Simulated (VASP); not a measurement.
# LuP (Fm-3m) in VASP: further runs

LuP is run at these levels: r2SCAN; tasks: single point.

All numbers are computed with VASP 6.6.1; they aren't measurements. Logs are shortened: lines on timing, memory, paths and dates and some standing lists are left out, and cuts for length are marked.

## (1) The cell of the first run

The structure is cubic, space group Fm-3m (No. 225). The conventional cell has a = 5.524 Å, b = 5.524 Å, c = 5.524 Å, α = 90.00°, β = 90.00°, γ = 90.00°. Within 3.6 Å of Lu (site symmetry m-3m) lie 6 P at 2.76 Å. Within 3.6 Å of P (site symmetry m-3m) lie 6 Lu at 2.76 Å.

## (2) Single point, r2SCAN

File POSCAR:

```
LuP
1.0
    0.0000000000      2.7618574800      2.7618574800
    2.7618574800      0.0000000000      2.7618574800
    2.7618574800      2.7618574800      0.0000000000
Lu P
1 1
Direct
    0.0000000000      0.0000000000      0.0000000000
    0.5000000000      0.5000000000      0.5000000000
```

File INCAR.step1:

```
ALGO     = Normal         # electronic algorithm
EDIFF    = 1E-4           # SCF threshold, eV
ENCUT    = 520            # plane-wave cutoff, eV
GGA      = PE             # functional
ISMEAR   = 1              # smearing method
LASPH    = T              # aspherical terms in the spheres
LCHARG   = F              # write CHGCAR
LREAL    = F              # projectors in reciprocal space
LWAVE    = T              # write WAVECAR
NBANDS   = 22             # bands
NELM     = 80             # most SCF steps
PREC     = Accurate       # precision mode
SIGMA    = 0.1            # smearing width, eV
```

File INCAR.step2:

```
ALGO     = Normal         # electronic algorithm
EDIFF    = 1E-6           # SCF threshold, eV
ENCUT    = 520            # plane-wave cutoff, eV
ISIF     = 2              # what is computed and relaxed
ISMEAR   = 1              # smearing method
ISTART   = 1            
LASPH    = T              # aspherical terms in the spheres
LCHARG   = T              # write CHGCAR
LELF     = T              # ELF
LMIXTAU  = T            
LREAL    = F              # projectors in reciprocal space
LVHAR    = T            
LWAVE    = F              # write WAVECAR
METAGGA  = R2SCAN         # meta-GGA
NBANDS   = 22             # bands
NELM     = 80             # most SCF steps
PREC     = Accurate       # precision mode
SIGMA    = 0.1            # smearing width, eV
```

File KPOINTS:

```
k-points
0
Gamma
  7 7 7
```

Potentials or basis: VASP PAW PBE potentials, release 64 (Lu, P).

On the command line:

```bash
cat potpaw_PBE.64/Lu/POTCAR potpaw_PBE.64/P/POTCAR > POTCAR
cp INCAR.step1 INCAR
mpirun -np 1 vasp_std > vasp.out
cp INCAR.step2 INCAR
mpirun -np 1 vasp_std > vasp.out
```

OUTCAR:

```text
EDIFF = 1E-6
   ENCUT = 520
   ISIF = 2
   ISMEAR = 1
   ISTART = 1
   LASPH = T
   LREAL = F
   METAGGA = R2SCAN
   NELM = 80
   PREC = Accurate

 ion  position               nearest neighbor table
   1  0.000  0.000  0.000-   2 2.76   2 2.76   2 2.76   2 2.76   2 2.76   2 2.76
   2  0.500  0.500  0.500-   1 2.76   1 2.76   1 2.76   1 2.76   1 2.76   1 2.76

  LATTYP: Found a face centered cubic cell.
 ALAT       =     5.5237149600

  Lattice vectors:

 A1 = (   0.0000000000,   2.7618574800,   2.7618574800)
 A2 = (   2.7618574800,   0.0000000000,   2.7618574800)
 A3 = (   2.7618574800,   2.7618574800,   0.0000000000)

Analysis of symmetry for initial positions (statically):
=====================================================================
 Subroutine PRICEL returns:
 Original cell was already a primitive cell.

 Routine SETGRP: Setting up the symmetry group for a
 face centered cubic supercell.

 Subroutine GETGRP returns: Found 48 space group operations
 (whereof 48 operations were pure point group operations)
 out of a pool of 48 trial point group operations.

The static configuration has the point symmetry O_h .

Analysis of symmetry for dynamics (positions and initial velocities):
=====================================================================
 Subroutine PRICEL returns:
 Original cell was already a primitive cell.

 Routine SETGRP: Setting up the symmetry group for a
 face centered cubic supercell.

 Subroutine GETGRP returns: Found 48 space group operations
 (whereof 48 operations were pure point group operations)
 out of a pool of 48 trial point group operations.

The dynamic configuration has the point symmetry O_h .

 Subroutine INISYM returns: Found 48 space group operations
 (whereof 48 operations are pure point group operations),
 and found     1 'primitive' translations

----------------------------------------------------------------------------------------

                                     Primitive cell

  volume of cell :      42.1341

  direct lattice vectors                    reciprocal lattice vectors
     0.000000000  2.761857480  2.761857480    -0.181037582  0.181037582  0.181037582
     2.761857480  0.000000000  2.761857480     0.181037582 -0.181037582  0.181037582
     2.761857480  2.761857480  0.000000000     0.181037582  0.181037582 -0.181037582

  length of vectors
     3.905856306  3.905856306  3.905856306     0.313566290  0.313566290  0.313566290

  position of ions in fractional coordinates (direct lattice)
     0.000000000  0.000000000  0.000000000
     0.500000000  0.500000000  0.500000000

  ion indices of the primitive-cell ions
   primitive index   ion index
                 1           1
                 2           2

----------------------------------------------------------------------------------------

 KPOINTS: k-points

Automatic generation of k-mesh.
 Grid dimensions read from file:
 generate k-points for:    7    7    7

 Generating k-lattice:

  Cartesian coordinates                     Fractional coordinates (reciprocal lattice)
    -0.025862512  0.025862512  0.025862512     0.142857143  0.000000000  0.000000000
     0.025862512 -0.025862512  0.025862512     0.000000000  0.142857143  0.000000000
     0.025862512  0.025862512 -0.025862512     0.000000000  0.000000000  0.142857143

  Length of vectors
     0.044795184  0.044795184  0.044795184

  Shift w.r.t. Gamma in fractional coordinates (k-lattice)
     0.000000000  0.000000000  0.000000000

 Subroutine IBZKPT returns following result:
 ===========================================

 Found     20 irreducible k-points:

 Following reciprocal coordinates:
            Coordinates               Weight
  0.000000  0.000000  0.000000      1.000000
  0.142857  0.000000  0.000000      8.000000
  0.285714  0.000000  0.000000      8.000000
  0.428571  0.000000  0.000000      8.000000
  0.142857  0.142857  0.000000      6.000000
  0.285714  0.142857  0.000000     24.000000
[... 12 lines left out ...]
 -0.428571  0.428571  0.142857     24.000000
 -0.285714  0.428571  0.142857     24.000000
   k-points           NKPTS =     20   k-points in BZ     NKDIM =     20   number of bands    NBANDS=     22
   number of dos      NEDOS =    301   number of ions     NIONS =      2
   total plane-waves  NPLWV =  27000
   dimension x,y,z NGX =    30 NGY =   30 NGZ =   30
   dimension x,y,z NGXF=    60 NGYF=   60 NGZF=   60
   ions per type =               1   1
   NGX,Y,Z   is equivalent  to a cutoff of  12.77, 12.77, 12.77 a.u.
   NGXF,Y,Z  is equivalent  to a cutoff of  25.54, 25.54, 25.54 a.u.
 SYSTEM =  unknown system
   PREC   = accura    normal or accurate (medium, high low for compatibility)
   ISTART =      1    job   : 0-new  1-cont  2-samecut
   ICHARG =      0    charge: 1-file 2-atom 10-const
   ISPIN  =      1    spin polarized calculation?
   LNONCOLLINEAR =      F non collinear calculations
   LSORBIT =      F    spin-orbit coupling
   LASPH  =      T    aspherical Exc in radial PAW
   ENCUT  =  520.0 eV  38.22 Ry    6.18 a.u.   7.26  7.26  7.26*2*pi/ulx,y,z
   NELM   =     80;   NELMIN=  2; NELMDL=  0     # of ELM steps
   EDIFF  = 0.1E-05   stopping-criterion for ELM
   LREAL  =      F    real-space projection
   EDIFFG = 0.1E-04   stopping-criterion for IOM
   NSW    =      0    number of steps for IOM
   IBRION =     -1    ionic relax: 0-MD 1-quasi-New 2-CG
   NFREE  =      0    steps in history (QN), initial steepest desc. (CG)
   ISIF   =      2    stress and relaxation
   ISYM   =      2    0-nonsym 1-usesym 2-fastsym
   POTIM  = 0.5000    time-step for ionic-motion
   TEBEG  =    0.0;   TEEND  =   0.0 temperature during run
   PSTRESS=    0.0 pullay stress
   NELECT =      30.0000    total number of electrons
   NUPDOWN=      -1.0000    fix difference up-down
   EMIN   =  10.00;   EMAX   =-10.00  energy-range for DOS
   EFERMI =   0.00;   METHOD = LEGACY
   ISMEAR =     1;   SIGMA  =   0.10  broadening in eV -4-tet -1-fermi 0-gaus
   EFERMI_NEDOS =   21; number of points for ismear=-14 and -15
   IALGO  =     38    algorithm
   IMIX   =      4    mixing-type and parameters
     AMIX     =   0.40;   BMIX     =  1.00
     AMIX_MAG =   1.60;   BMIX_MAG =  1.00
  volume/ion in A,a.u.               =      21.07       142.17
  Fermi-wavevector in a.u.,A,eV,Ry     =   1.461854  2.762503 29.075881  2.137017
  Thomas-Fermi vector in A             =   2.578136
   LORBIT       =      0    0 simple, 1 ext, 2 COOP (PROOUT), +10 PAW based schemes
   METAGGA = R2SCAN    functional components
   LHFCALC =     F    Hartree Fock is set to
   AEXX    =    0.0000 exact exchange contribution
   IVDW    =     0    specifies the selected vdW correction
   LEPSILON=     F    determine dielectric tensor
   LRPA    =     F    only Hartree local field effects (RPA)
 non-spin polarized calculation
 Methfessel and Paxton  Order N= 1 SIGMA  =   0.10
  energy-cutoff  :      520.00
  volume of cell :       42.13
 maximum number of plane-waves:      1154
 NGX is ok and might be reduce to    30
   NGX = 15   NGY = 15   NGZ = 15

 number of electron      29.9999995 magnetization

 Free energy of the ion-electron system (eV)
  ---------------------------------------------------
  ext. energy  EPLUGINS =         0.00000000
  ---------------------------------------------------
  free energy    TOTEN  =       -50.62599854 eV

  energy without entropy =      -50.62527244  energy(sigma->0) =      -50.62575651

 E-fermi :   3.8759     XC(G=0): -11.6603

 val. band max:        3.8374039466   @ k =   0.1429   0.1429   0.0000
 cond. band min:       4.4217809465   @ k =   0.2857   0.2857   0.0000
 fundamental gap:      0.5843769999
 Fermi energy:         3.8759255654

 k-point     1 :       0.0000    0.0000    0.0000
  band No.  band energies     occupation
      1     -53.3324      2.00000
      2     -23.2957      2.00000
      3     -23.2957      2.00000
      4     -23.2957      2.00000
      5      -7.5102      2.00000
      6      -0.6519      2.00000
[... 14 lines left out ...]
     21       9.2111      0.00000
     22      13.5726      0.00000

 k-point     2 :       0.1429    0.0000    0.0000
  band No.  band energies     occupation
      1     -53.3313      2.00000
      2     -23.3314      2.00000
      3     -23.2994      2.00000
      4     -23.2993      2.00000
      5      -7.2202      2.00000
      6      -0.6616      2.00000
[... 14 lines left out ...]
     21      10.4180      0.00000
     22      14.4320      0.00000

 k-point     3 :       0.2857    0.0000    0.0000
  band No.  band energies     occupation
      1     -53.3288      2.00000
      2     -23.4101      2.00000
      3     -23.3075      2.00000
      4     -23.3074      2.00000
      5      -6.4558      2.00000
      6      -0.6956      2.00000
[... 14 lines left out ...]
     21      11.7785      0.00000
     22      14.5365      0.00000

 k-point     4 :       0.4286    0.0000    0.0000
  band No.  band energies     occupation
      1     -53.3269      2.00000
      2     -23.4720      2.00000
      3     -23.3140      2.00000
      4     -23.3139      2.00000
      5      -5.6269      2.00000
      6      -0.9244      2.00000
[... 14 lines left out ...]
     21      11.9402      0.00000
     22      13.7425      0.00000

 k-point     5 :       0.1429    0.1429    0.0000
  band No.  band energies     occupation
      1     -53.3309      2.00000
      2     -23.3287      2.00000
      3     -23.3075      2.00000
      4     -23.3074      2.00000
      5      -7.1430      2.00000
      6      -0.6498      2.00000
[... 317 lines left out ...]
 k-point    18 :      -0.4286    0.2857    0.1429
  band No.  band energies     occupation
      1     -53.3257      2.00000
      2     -23.4397      2.00000
      3     -23.3677      2.00000
      4     -23.3329      2.00000
      5      -5.6700      2.00000
      6      -0.6456      2.00000
[... 14 lines left out ...]
     21      12.0877      0.00000
     22      14.2047      0.00000

 k-point    19 :      -0.4286    0.4286    0.1429
  band No.  band energies     occupation
      1     -53.3250      2.00000
      2     -23.4323      2.00000
      3     -23.3720      2.00000
      4     -23.3548      2.00000
      5      -5.8255      2.00000
      6      -0.6256      2.00000
[... 14 lines left out ...]
     21      11.8498      0.00000
     22      14.6489      0.00000

 k-point    20 :      -0.2857    0.4286    0.1429
  band No.  band energies     occupation
      1     -53.3249      2.00000
      2     -23.4102      2.00000
      3     -23.4054      2.00000
      4     -23.3512      2.00000
      5      -5.6703      2.00000
      6      -0.6276      2.00000
[... 14 lines left out ...]
     21      13.4471      0.00000
     22      14.6804      0.00000

------------------------ aborting loop because EDIFF is reached ----------------------------------------

  FORCE on cell =-STRESS in cart. coord.  units (eV):
  Direction    XX          YY          ZZ          XY          YZ          ZX
  --------------------------------------------------------------------------------------
  -------------------------------------------------------------------------------------
  Total        0.0513564      0.0513564      0.0513564     -0.0000000      0.0000000      0.0000000
  in kB        1.9528607      1.9528607      1.9528607     -0.0000000      0.0000000      0.0000000
  external PRESSURE =       1.9528607 kB  Pullay stress =       0.0000000 kB

 VOLUME and BASIS-vectors are now :
 -----------------------------------------------------------------------------
  energy-cutoff  :      520.00
  volume of cell :       42.13
      direct lattice vectors                 reciprocal lattice vectors
     0.000000000  2.761857480  2.761857480    -0.181037582  0.181037582  0.181037582
     2.761857480  0.000000000  2.761857480     0.181037582 -0.181037582  0.181037582
     2.761857480  2.761857480  0.000000000     0.181037582  0.181037582 -0.181037582

 POSITION                                       TOTAL-FORCE (eV/Angst)
 -----------------------------------------------------------------------------------
      0.00000      0.00000      0.00000         0.000000     -0.000000      0.000000
      2.76186      2.76186      2.76186        -0.000000      0.000000     -0.000000
 -----------------------------------------------------------------------------------
    total drift:                               -0.000000      0.000000      0.000000

  FREE ENERGIE OF THE ION-ELECTRON SYSTEM (eV)
  ---------------------------------------------------
  free  energy   TOTEN  =       -50.6259985393 eV

  energy  without entropy=      -50.6252724370  energy(sigma->0) =      -50.62575651
```

It took 2.8 min on 1 thread of AMD EPYC 7R13, shared host; peak memory 0.16 GiB.

What came out:

```
Free energy            : -50.6260 eV
Pressure               : 0.2 GPa
Band gap on the k mesh : zero (bands 15 and 16 overlap by 0.77 eV)
```

Caveat: the PAW data sets were made with another functional, which shifts forces and pressure a little; spin-orbit coupling is left out, which moves the levels of the heavy elements.

(Continued in part 2 of 2.)
